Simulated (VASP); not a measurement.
# BaFe2S3 with r2SCAN + rVV10: from relaxation to properties, part 3 of 7

How well does r2SCAN + rVV10 reproduce what experiment finds for BaFe2S3? The cell is relaxed first, and properties follow on it. The start is a cell from a database of measured crystal structures.

VASP 6.6.1; r2SCAN with rVV10, spin-polarised from a ferromagnetic start; plane waves and PAW (Ba_sv, Fe, S).

Still holding for the runs below: The magnetic state follows from one typed start and may not be the lowest. Experiment finds antiferromagnetic order in this phase (below 119 K, arxiv:1507.05864), so this ferromagnetic run describes another state. The k-mesh is coarse for a metal.

So far. Step 2 (Relaxing cell and atoms (r2SCAN + rVV10)): It ends with a largest force of 0.008 eV/Å and a pressure of -0.01 GPa. The volume lies +1.3 % from that of the database's start. The relaxed cell has a, b, c = 8.782, 11.314, 5.312 Å (conventional setting).

### Step 3. Second relaxation

A relaxation keeps the plane waves of the cell it began with, so it is repeated from the new cell, on a basis made for it.

The input, INCAR:

```
SYSTEM = BaFe2S3
PREC = Accurate
ENCUT = 400
EDIFF = 1E-06
NELM = 100
ISMEAR = 0
SIGMA = 0.05
LREAL = .FALSE.
ALGO = Normal
METAGGA = R2SCAN
LUSE_VDW = .TRUE.
IVDW_NL = 2
BPARAM = 11.95
CPARAM = 0.0093
LASPH = .TRUE.
NBANDS = 69
ISPIN = 2
MAGMOM = 0 0 3 3 3 3 0 0 0 0 0 0
LMAXMIX = 4
LORBIT = 11
LWAVE = .FALSE.
LCHARG = .FALSE.
KPAR = 4
NCORE = 2
IBRION = 2
NSW = 60
ISIF = 3
EDIFFG = -0.01
```

The input, POSCAR:

```
BaFe2S3
1.0
    4.3911239071     -5.6567601445      0.0000000000
    4.3911239071      5.6567601445      0.0000000000
    0.0000000000      0.0000000000      5.3118836455
Ba Fe S
2 4 6
Direct
    0.3151726136      0.6848273864      0.2500000000
    0.6848273864      0.3151726136      0.7500000000
    0.8581544989      0.8581544989      0.0000000000
    0.1418455011      0.1418455011      0.5000000000
    0.1418455011      0.1418455011      0.0000000000
    0.8581544989      0.8581544989      0.5000000000
    0.8270045906      0.5925842256      0.2500000000
    0.1729954094      0.4074157744      0.7500000000
    0.5925842256      0.8270045906      0.7500000000
    0.4074157744      0.1729954094      0.2500000000
    0.8687308052      0.1312691948      0.2500000000
    0.1312691948      0.8687308052      0.7500000000
```

The input, KPOINTS:

```
Automatic mesh
0
Gamma
3 3 4
0 0 0
```

The projector-augmented-wave data sets are Ba_sv, Fe and S (PBE family, release 64).

Command:

```sh
$ mpirun -np 8 vasp_std
```

The log of the run:

```text
[banner, memory and clock lines left out]
running    8 mpi-ranks, on    1 nodes
 distrk:  each k-point on    2 cores,    4 groups
 distr:  one band on    2 cores,    1 groups

 POSCAR found type information on POSCAR BaFeS
 POSCAR found :  3 types and      12 ions
 [... a notice as in an earlier step ...]

 [... a notice as in an earlier step ...]

 LDA part: xc-table for (None), standard interpolation
 POSCAR, INCAR and KPOINTS ok, starting setup
 FFT: planning ... GRIDC
 FFT: planning ... GRID_SOFT
 FFT: planning ... GRID
 WAVECAR not read
 entering main loop
       N       E                     dE             d eps       ncg     rms          rms(c)
Total rVV10 correction in eV:      1.9621156    99.4996742
Total rVV10 correction in eV:      1.9621156    99.4996742
Total rVV10 correction in eV:      1.9621156    99.4996742
Total rVV10 correction in eV:      1.9621156    99.4996742
DAV:   1     0.632552014184E+03    0.63255E+03   -0.30027E+04  3312   0.101E+03
DAV:   2    -0.905274680196E+02   -0.72308E+03   -0.67342E+03  3382   0.287E+02
DAV:   3    -0.188732468319E+03   -0.98205E+02   -0.93633E+02  4432   0.121E+02
DAV:   4    -0.194695179928E+03   -0.59627E+01   -0.58815E+01  4816   0.305E+01
DAV:   5    -0.194981426920E+03   -0.28625E+00   -0.28578E+00  5232   0.562E+00    0.339E+01
Total rVV10 correction in eV:      1.9385582    99.4996721
Total rVV10 correction in eV:      1.9385582    99.4996721
Total rVV10 correction in eV:      1.9385582    99.4996721
Total rVV10 correction in eV:      1.9385582    99.4996721
DAV:   6    -0.192576265316E+03    0.24052E+01   -0.15951E+02  4893   0.113E+02    0.732E+01
Total rVV10 correction in eV:      1.9686981    99.4996719
Total rVV10 correction in eV:      1.9686981    99.4996719
Total rVV10 correction in eV:      1.9686981    99.4996719
Total rVV10 correction in eV:      1.9686981    99.4996719
DAV:   7    -0.167635141873E+03    0.24941E+02   -0.68799E+01  4290   0.927E+01    0.203E+01
Total rVV10 correction in eV:      2.0012717    99.4996719
Total rVV10 correction in eV:      2.0012717    99.4996719
Total rVV10 correction in eV:      2.0012717    99.4996719
Total rVV10 correction in eV:      2.0012717    99.4996719
DAV:   8    -0.170224954546E+03   -0.25898E+01   -0.13087E+01  4608   0.130E+01    0.110E+01
Total rVV10 correction in eV:      2.0557088    99.4996719
Total rVV10 correction in eV:      2.0557088    99.4996719
Total rVV10 correction in eV:      2.0557088    99.4996719
Total rVV10 correction in eV:      2.0557088    99.4996719
DAV:   9    -0.169937887882E+03    0.28707E+00   -0.18698E+00  4880   0.100E+01    0.566E+00
Total rVV10 correction in eV:      2.0689321    99.4996720
Total rVV10 correction in eV:      2.0689321    99.4996720
Total rVV10 correction in eV:      2.0689321    99.4996720
Total rVV10 correction in eV:      2.0689321    99.4996720
DAV:  10    -0.170129756406E+03   -0.19187E+00   -0.81366E-01  4976   0.604E+00    0.508E+00
Total rVV10 correction in eV:      2.0661741    99.4996719
Total rVV10 correction in eV:      2.0661741    99.4996719
Total rVV10 correction in eV:      2.0661741    99.4996719
Total rVV10 correction in eV:      2.0661741    99.4996719
DAV:  11    -0.170165041449E+03   -0.35285E-01   -0.10898E-01  4656   0.185E+00    0.324E+00
Total rVV10 correction in eV:      2.0636780    99.4996719
Total rVV10 correction in eV:      2.0636780    99.4996719
Total rVV10 correction in eV:      2.0636780    99.4996719
Total rVV10 correction in eV:      2.0636780    99.4996719
DAV:  12    -0.170187481354E+03   -0.22440E-01   -0.57620E-02  4824   0.168E+00    0.182E+00
Total rVV10 correction in eV:      2.0629578    99.4996719
Total rVV10 correction in eV:      2.0629578    99.4996719
Total rVV10 correction in eV:      2.0629578    99.4996719
Total rVV10 correction in eV:      2.0629578    99.4996719
DAV:  13    -0.170185008702E+03    0.24727E-02   -0.21113E-02  5080   0.123E+00    0.923E-01
Total rVV10 correction in eV:      2.0627851    99.4996719
Total rVV10 correction in eV:      2.0627851    99.4996719
Total rVV10 correction in eV:      2.0627851    99.4996719
Total rVV10 correction in eV:      2.0627851    99.4996719
DAV:  14    -0.170185142625E+03   -0.13392E-03   -0.88785E-03  5112   0.830E-01    0.371E-01
Total rVV10 correction in eV:      2.0647047    99.4996719
Total rVV10 correction in eV:      2.0647047    99.4996719
Total rVV10 correction in eV:      2.0647047    99.4996719
Total rVV10 correction in eV:      2.0647047    99.4996719
DAV:  15    -0.170185238675E+03   -0.96050E-04   -0.27929E-03  5216   0.536E-01    0.144E-01
Total rVV10 correction in eV:      2.0655075    99.4996719
Total rVV10 correction in eV:      2.0655075    99.4996719
Total rVV10 correction in eV:      2.0655075    99.4996719
Total rVV10 correction in eV:      2.0655075    99.4996719
DAV:  16    -0.170185286614E+03   -0.47939E-04   -0.11570E-03  4664   0.261E-01    0.798E-02
Total rVV10 correction in eV:      2.0655728    99.4996719
Total rVV10 correction in eV:      2.0655728    99.4996719
Total rVV10 correction in eV:      2.0655728    99.4996719
Total rVV10 correction in eV:      2.0655728    99.4996719
DAV:  17    -0.170185298971E+03   -0.12357E-04   -0.10737E-04  4760   0.484E-02    0.619E-02
Total rVV10 correction in eV:      2.0657019    99.4996719
Total rVV10 correction in eV:      2.0657019    99.4996719
Total rVV10 correction in eV:      2.0657019    99.4996719
Total rVV10 correction in eV:      2.0657019    99.4996719
DAV:  18    -0.170185301646E+03   -0.26751E-05   -0.10234E-05  4376   0.190E-02    0.412E-02
Total rVV10 correction in eV:      2.0656751    99.4996719
Total rVV10 correction in eV:      2.0656751    99.4996719
Total rVV10 correction in eV:      2.0656751    99.4996719
Total rVV10 correction in eV:      2.0656751    99.4996719
DAV:  19    -0.170185300332E+03    0.13136E-05   -0.99903E-06  4528   0.313E-02    0.180E-02
Total rVV10 correction in eV:      2.0657118    99.4996719
Total rVV10 correction in eV:      2.0657118    99.4996719
Total rVV10 correction in eV:      2.0657118    99.4996719
Total rVV10 correction in eV:      2.0657118    99.4996719
DAV:  20    -0.170185300896E+03   -0.56385E-06   -0.50604E-06  4104   0.200E-02
Total rVV10 correction in eV:      2.0657375    99.4996719
Total rVV10 correction in eV:      2.0657375    99.4996719
Total rVV10 correction in eV:      2.0657375    99.4996719
Total rVV10 correction in eV:      2.0657375    99.4996719
Total rVV10 correction in eV:      2.0657117    99.4996719
Total rVV10 correction in eV:      2.0657117    99.4996719
Total rVV10 correction in eV:      2.0657117    99.4996719
Total rVV10 correction in eV:      2.0657117    99.4996719
   1 F= -.17018530E+03 E0= -.17018365E+03  d E =-.170185E+03  mag=    15.0451
 curvature:   0.00 expect dE= 0.000E+00 dE for cont linesearch  0.000E+00
 trial: gam= 0.00000 g(F)=  0.290E-04 g(S)=  0.797E-05 ort = 0.000E+00 (trialstep = 0.100E+01)
 search vector abs. value=  0.370E-04
 reached required accuracy - stopping structural energy minimisation
```

The job ended after 1.9 min (8 MPI ranks of Intel Xeon 6975P-C (Granite Rapids), shared host; peak memory 3.9 GiB).

OUTCAR, selected parts (step 3):

```text
  LATTYP: Found a base centered orthorhombic cell.
 ALAT       =     8.7822478142
 B/A-ratio  =     1.2882260360
 C/A-ratio  =     0.6048432882

 Found     12 irreducible k-points:

   ENCUT  =  400.0 eV  29.40 Ry    5.42 a.u.  11.68 11.68  8.66*2*pi/ulx,y,z

   NELECT =      88.0000    total number of electrons

 E-fermi :   3.7432

 spin component 1
 k-point     1 :       0.0000    0.0000    0.0000
  band No.  band energies     occupation
    ...
     47       2.5267      1.00000
     48       2.8020      1.00000
     49       3.0923      1.00000
     50       3.5839      1.00000
     51       3.7104      0.82328
     52       4.2493      0.00000
     53       6.4882      0.00000
     54       6.8766      0.00000
     55       6.9392      0.00000
     56       7.2743      0.00000
    ...

 k-point     2 :       0.3333    0.0000    0.0000
  band No.  band energies     occupation
    ...
     47       2.5668      1.00000
     48       2.6121      1.00000
     49       3.0482      1.00000
     50       3.2925      1.00000
     51       3.4033      1.00000
     52       4.0466      0.00000
     53       6.9291      0.00000
     54       7.4278      0.00000
     55       7.4686      0.00000
     56       7.4692      0.00000
    ...

 k-point     3 :       0.3333    0.3333    0.0000
  band No.  band energies     occupation
    ...
     48       2.7887      1.00000
     49       2.7917      1.00000
     50       3.1634      1.00000
     51       3.2932      1.00000
     52       3.6448      0.99730
     53       7.2468      0.00000
     54       7.4251      0.00000
     55       7.8506      0.00000
     56       7.9365      0.00000
     57       8.0422      0.00000
    ...

 k-point     4 :      -0.3333    0.3333    0.0000
  band No.  band energies     occupation
    ...
     47       2.3639      1.00000
     48       2.6313      1.00000
     49       2.6916      1.00000
     50       2.9335      1.00000
     51       3.4603      1.00000
     52       3.8498      0.00129
     53       7.0474      0.00000
     54       7.1597      0.00000
     55       7.8928      0.00000
     56       7.9109      0.00000
    ...

  Total       -0.0299794      0.0070043      0.0321771      0.0000000     -0.0000000      0.0000000
  in kB       -0.1820165      0.0425260      0.1953599      0.0000000     -0.0000000      0.0000000
  external PRESSURE =       0.0186231 kB  Pullay stress =       0.0000000 kB

  energy-cutoff  :      400.00
  volume of cell :      263.89
      direct lattice vectors                 reciprocal lattice vectors
     4.391123907 -5.656760144  0.000000000     0.113866065 -0.088389818  0.000000000
     4.391123907  5.656760144  0.000000000     0.113866065  0.088389818  0.000000000
     0.000000000  0.000000000  5.311883646     0.000000000  0.000000000  0.188257136

 POSITION                                       TOTAL-FORCE (eV/Angst)
 -----------------------------------------------------------------------------------
      4.39112      2.09105      1.32797         0.000000     -0.008412     -0.000000
      4.39112     -2.09105      3.98391         0.000000      0.008412      0.000000
      7.53653      0.00000      0.00000        -0.007914      0.000000     -0.000000
      1.24572      0.00000      2.65594         0.007914      0.000000     -0.000000
      1.24572      0.00000      0.00000         0.007914      0.000000     -0.000000
      7.53653      0.00000      2.65594        -0.007914      0.000000     -0.000000
      6.23359     -1.32606      1.32797        -0.001889      0.005686     -0.000000
      2.54866      1.32606      3.98391         0.001889     -0.005686      0.000000
      6.23359      1.32606      3.98391        -0.001889     -0.005686     -0.000000
      2.54866     -1.32606      1.32797         0.001889      0.005686     -0.000000
      4.39112     -4.17164      1.32797         0.000000      0.005744     -0.000000
      4.39112      4.17164      3.98391         0.000000     -0.005744      0.000000
 -----------------------------------------------------------------------------------
    total drift:                                0.000000     -0.000000     -0.000000

  FREE ENERGIE OF THE ION-ELECTRON SYSTEM (eV)
  ---------------------------------------------------
  free  energy   TOTEN  =      -170.1853008962 eV

  energy  without entropy=     -170.1820012190  energy(sigma->0) =     -170.18365106

 total charge
# of ion       s       p       d       tot
------------------------------------------
    1        2.004   5.618   0.197   7.819
    2        2.004   5.618   0.197   7.819
    3        0.402   0.530   6.137   7.069
    4        0.402   0.530   6.137   7.069
    5        0.402   0.530   6.137   7.069
    6        0.402   0.530   6.137   7.069
    7        1.320   2.431   0.000   3.750
    8        1.320   2.431   0.000   3.750
    9        1.320   2.431   0.000   3.750
   10        1.320   2.431   0.000   3.750
   11        1.324   2.411   0.000   3.735
   12        1.324   2.411   0.000   3.735
--------------------------------------------------
tot         13.543  27.901  24.943  66.387

[... 7 parts as in an earlier step ...]

[... 10 further parts left out ...]
```

CONTCAR:

```
BaFe2S3
   1.00000000000000
     4.3911239070999999   -5.6567601444999998    0.0000000000000000
     4.3911239070999999    5.6567601444999998    0.0000000000000000
     0.0000000000000000    0.0000000000000000    5.3118836455000000
  Ba              Fe              S
     2     4     6
Direct
     0.3151726135999979    0.6848273864000021    0.2500000000000000
     0.6848273864000021    0.3151726135999979    0.7500000000000000
     0.8581544988999994    0.8581544988999994    0.0000000000000000
     0.1418455011000006    0.1418455011000006    0.5000000000000000
     0.1418455011000006    0.1418455011000006    0.0000000000000000
     0.8581544988999994    0.8581544988999994    0.5000000000000000
     0.8270045905999979    0.5925842255999996    0.2500000000000000
     0.1729954094000021    0.4074157744000004    0.7500000000000000
     0.5925842255999996    0.8270045905999979    0.7500000000000000
     0.4074157744000004    0.1729954094000021    0.2500000000000000
     0.8687308052000020    0.1312691947999980    0.2500000000000000
     0.1312691947999980    0.8687308052000020    0.7500000000000000
```

Little changed from the start: no atom moved by 0.005 Å and no cell edge by 0.1 %.

This step gave:

- free energy (TOTEN): -170.1853 eV
- energy at zero smearing: -170.1837 eV
- pressure: 0.001862 GPa
- SCF cycles over all ionic steps: 20

It ends with a largest force of 0.008 eV/Å and a pressure of 0.00 GPa. The volume moved by under 0.01 %: the run met its threshold at the first step.

(Continued in part 4 of 7.)

[Lines on the potential files, build, host, timing and source positions are cut from VASP's logs without a mark.]

[Logs are printed without paths, hosts, clocks, repeated set-up lines and the standing remarks that a program may print on its own settings, such as how far it seeks lower states.]

[Hosts, paths, dates, database ids (printed as entryN), source tags and the programs' standing remarks are cut or masked in the printed files.]

[A measured line is paired with the nearest computed mode of its activity, which favours agreement.]

[In band tables of VASP the shares of atoms and orbitals are scaled to a sum of 1 inside the atoms' spheres.]
